PBE puts the lattice constant of Al₃Sc within 0.002 Å of the measured one, but largely by luck. The calculation leaves out zero-point motion and heat, and adding them makes its cell too large. PBEsol is 0.030 Å short as computed, and the same correction brings it closer.

## What was measured

The reference values are those listed in "A Combined Experimental and First-Principles Based Assessment of Finite-Temperature Thermodynamic Properties of Intermetallic Al3Sc" (2021, doi:10.3390/ma14081837). All three come from earlier work, and only the bulk modulus is given with an error. The paper's own thermodynamic measurements concern thermal expansion and heat capacity, which a static lattice cannot give.

```
quantity, as the paper describes it                   measured                           unit    conditions        method                                     source
a at ambient temperature                           4.103                              Å       room temperature  –                                          earlier work, as cited there
formation enthalpy: from elements at 300 K, per atom  −43.5 (printed as -0.451 eV/atom)  kJ/mol  room temperature  –                                          earlier work, as cited there
bulk modulus: bulk modulus, polycrystal               91.5 ± 1.1                         GPa     298 K             –; polycrystalline, Sc slightly above 25%  earlier work, as cited there
```

The bulk modulus belongs to a polycrystal slightly rich in scandium. The paper also lists "single-crystal" elastic constants, but these coincide with a calculated set in the same table, so they are not counted here as a second measurement.

## Plan

All three quantities follow from ground-state energies of non-magnetic metals, for which semilocal functionals are the natural choice. PBE is the general-purpose one and the paper's own. PBEsol should shorten the bonds and RPBE lengthen them. A PBE run with a coarse mesh and 300 eV cutoff shows what lean settings lose.

Bulk moduli come from fits to seven volumes. Formation energies also need runs of the elements, at hand for PBE and PBEsol. Each tabled result took minutes at most, on one MPI rank. An AM05 relaxation and equations of state with LDA, r2SCAN and PBE+D3(BJ) were planned but did not finish in time.

## Runs

This VASP 6.6.1 input relaxes cell and atoms together (`ISIF = 3`) with PBE.

The input:

```
=== INCAR ===
PREC = Accurate ; ENCUT = 600
EDIFF = 1E-6 ; ISMEAR = 1
SIGMA = 0.1 ; LREAL = False
LASPH = True ; NELM = 80
ALGO = Normal ; ISIF = 3
LWAVE = False ; LCHARG = False
GGA = PE ; IBRION = 2
NSW = 90 ; EDIFFG = -0.01
=== KPOINTS ===
regular mesh
0
Gamma
  10 10 10
=== POSCAR ===
ScAl3
1.0
    4.0878065700      0.0000000000      0.0000000000
    0.0000000000      4.0878065700      0.0000000000
    0.0000000000      0.0000000000      4.0878065700
Sc Al
1 3
Direct
    0.0000000000      0.0000000000      0.0000000000
    0.5000000000      0.0000000000      0.5000000000
    0.0000000000      0.5000000000      0.5000000000
    0.5000000000      0.5000000000      0.0000000000
=== PAW datasets ===
Sc_sv Al (PBE set)
```

Command:

```
mpirun -np 1 vasp_std > vasp.out
```

Printed output ([...] marks what is left out):

```
--- OSZICAR ---
   1 F= -.19295053E+02 E0= -.19295268E+02  d E =-.192951E+02
   2 F= -.19297729E+02 E0= -.19297891E+02  d E =-.267594E-02
   3 F= -.19298166E+02 E0= -.19298348E+02  d E =-.311316E-02
--- OUTCAR ---
 Subroutine INISYM returns: Found 48 space group operations
 Found     56 irreducible k-points:
[...]
  in kB        0.0239189      0.0239189      0.0239189     -0.0000000      0.0000000     -0.0000000
  external PRESSURE =       0.0239189 kB  Pullay stress =       0.0000000 kB
[...]
 VOLUME and BASIS-vectors are now :
  energy-cutoff  :      600.00
  volume of cell :       69.19
      direct lattice vectors                 reciprocal lattice vectors
     4.105271913 -0.000000000  0.000000000     0.243589224  0.000000000  0.000000000
    -0.000000000  4.105271913  0.000000000     0.000000000  0.243589224  0.000000000
    -0.000000000  0.000000000  4.105271913    -0.000000000 -0.000000000  0.243589224
[...]
 POSITION                                       TOTAL-FORCE (eV/Angst)
      0.00000      0.00000      0.00000        -0.000000      0.000000      0.000000
      2.05264     -0.00000      2.05264        -0.000000      0.000000      0.000000
     -0.00000      2.05264      2.05264         0.000000      0.000000      0.000000
      2.05264      2.05264      0.00000        -0.000000      0.000000      0.000000
[...]
  FREE ENERGIE OF THE ION-ELECTRON SYSTEM (eV)
  free  energy   TOTEN  =       -19.2981659245 eV
  energy  without entropy=      -19.2987134459  energy(sigma->0) =      -19.29834843
[...]
 reached required accuracy - stopping structural energy minimisation
[...]
```

The run used 75 s of wall time (75 s of CPU time) on 1 MPI rank of Intel Xeon Platinum 8488C (Sapphire Rapids), shared host; peak memory 0.25 GiB.

The last printed line confirms convergence. The lattice constant is read from the direct lattice vectors, and a total energy of this kind, less those of the elements, gives the formation enthalpy. For PBEsol only the functional changes.

The input, as changes against the previous one (- removed, + added):

```diff
-INCAR: GGA = PE
+INCAR: GGA = PS
```

Run as:

```
mpirun -np 1 vasp_std > vasp.out
```

What it prints ([...] marks what is left out):

```
--- OSZICAR ---
   1 F= -.20762245E+02 E0= -.20762472E+02  d E =-.207622E+02
   2 F= -.20764270E+02 E0= -.20764512E+02  d E =-.202433E-02
   3 F= -.20764640E+02 E0= -.20764880E+02  d E =-.239490E-02
--- OUTCAR ---
 Subroutine INISYM returns: Found 48 space group operations
 Found     56 irreducible k-points:
[...]
  in kB        0.0072833      0.0072833      0.0072833     -0.0000000     -0.0000000      0.0000000
  external PRESSURE =       0.0072833 kB  Pullay stress =       0.0000000 kB
[...]
 VOLUME and BASIS-vectors are now :
  energy-cutoff  :      600.00
  volume of cell :       67.55
      direct lattice vectors                 reciprocal lattice vectors
     4.072661365  0.000000000  0.000000000     0.245539688 -0.000000000 -0.000000000
     0.000000000  4.072661365  0.000000000    -0.000000000  0.245539688 -0.000000000
     0.000000000  0.000000000  4.072661365     0.000000000 -0.000000000  0.245539688
[...]
 POSITION                                       TOTAL-FORCE (eV/Angst)
      0.00000      0.00000      0.00000         0.000000      0.000000      0.000000
      2.03633      0.00000      2.03633        -0.000000     -0.000000      0.000000
      0.00000      2.03633      2.03633        -0.000000     -0.000000      0.000000
      2.03633      2.03633      0.00000        -0.000000     -0.000000      0.000000
[...]
  FREE ENERGIE OF THE ION-ELECTRON SYSTEM (eV)
  free  energy   TOTEN  =       -20.7646402769 eV
  energy  without entropy=      -20.7653598781  energy(sigma->0) =      -20.76488014
[...]
 reached required accuracy - stopping structural energy minimisation
[...]
```

Time: 50 s of wall time (44 s of CPU time) on 1 MPI rank of Intel Xeon 6975P-C (Granite Rapids), shared host; peak memory 0.26 GiB.

## Comparison

The table sets the static results beside the room-temperature measurements.

```
quantity                              level                                           computed  measured    computed − measured  CPU time in min (processor)
lattice constant a (Å)                PBE, coarse k mesh, 300 eV                      4.101     4.103       −0.002 (−0.1 %)      –
                                      PBE                                             4.105                 +0.002 (+0.1 %)      –
                                      PBEsol                                          4.073                 −0.030 (−0.7 %)      –
                                      RPBE                                            4.136                 +0.033 (+0.8 %)      –
formation enthalpy per atom (kJ/mol)  PBE                                             −43.9     −43.5       −0.4                 2.8 (mixed)
                                      PBEsol                                          −45.6                 −2.1                 3.7 (mixed)
bulk modulus (GPa)                    PBE, coarse k mesh, 300 eV (equation of state)  88.1      91.5 ± 1.1  −3.4 (−3.7 %)        0.85 (Xeon 8259CL)
                                      PBE (equation of state)                         86.9                  −4.6 (−5.0 %)        4.2 (Xeon 8488C)
                                      PBEsol (equation of state)                      92.2                  +0.7 (+0.7 %)        4 (Xeon 6975P)
```

**Lattice constant.** The paper's PBE calculation gives 4.103 Å at 0 K and 4.124 Å at ambient temperature, and the authors judge the latter to agree well with experiment. They state no temperature for the measured value; since they set it beside their ambient one, it is taken here as a room-temperature value. Adding their shift of 0.021 Å to the present values leaves PBE about 0.6 % too large, PBEsol 0.2 % too small and RPBE 1.3 % too large. A measured molar volume cited in the paper corresponds to about 4.097 Å, which favours PBEsol further. Thermal expansion alone cannot make up the whole shift: the paper's calculated room-temperature coefficient, 1.41 × 10⁻⁵ per K, would give at most about 0.017 Å even if it held down to 0 K, so the rest is presumably zero-point expansion. The order still hangs on a calculated shift: were it below about 0.014 Å, PBE would lie nearer to 4.103 Å.

**Bulk modulus.** Expansion softens the crystal. The shift of 0.021 Å used above is about 1.5 % in volume, and with the fitted pressure derivatives, 4.32 for PBE and 4.10 for PBEsol, it alone would lower the modulus by roughly 6 %. That would about double PBE's shortfall and take PBEsol from its apparent hit to some 5 or 6 % too low. PBE itself is not firmly fixed: the paper obtains 89.55 GPa with it, against 86.9 GPa here, and the coarse run gives 88.1 GPa; an earlier GGA calculation listed in the paper, with the same 4.103 Å cell, even reaches 91.8 GPa. Mesh, smearing and the fit may therefore supply part of the miss; a denser mesh and a second smearing width would test the first two.

**Formation enthalpy.** PBE's difference of 0.4 kJ/mol is smaller than the 1.0 kJ/mol separating it from the paper's PBE result, −0.445 eV per atom, so the closeness means little. PBEsol binds the compound 2.1 kJ/mol more strongly than measured, though without an error on the measured value the weight of that miss is uncertain. Vibrations should correct both by only some tenths of a kJ/mol, by a rough theoretical estimate.

## What the measurements decide

The lattice constant counts against RPBE, whose static cell is already too large before any expansion. It cannot separate PBE from PBEsol without a trusted thermal correction. The bulk modulus leans towards PBEsol and the formation enthalpy towards PBE, so together they name no better functional for Al₃Sc.

1 further measured value of the paper is in no table here: no computed quantity was matched to it for the same kind, units and conditions.
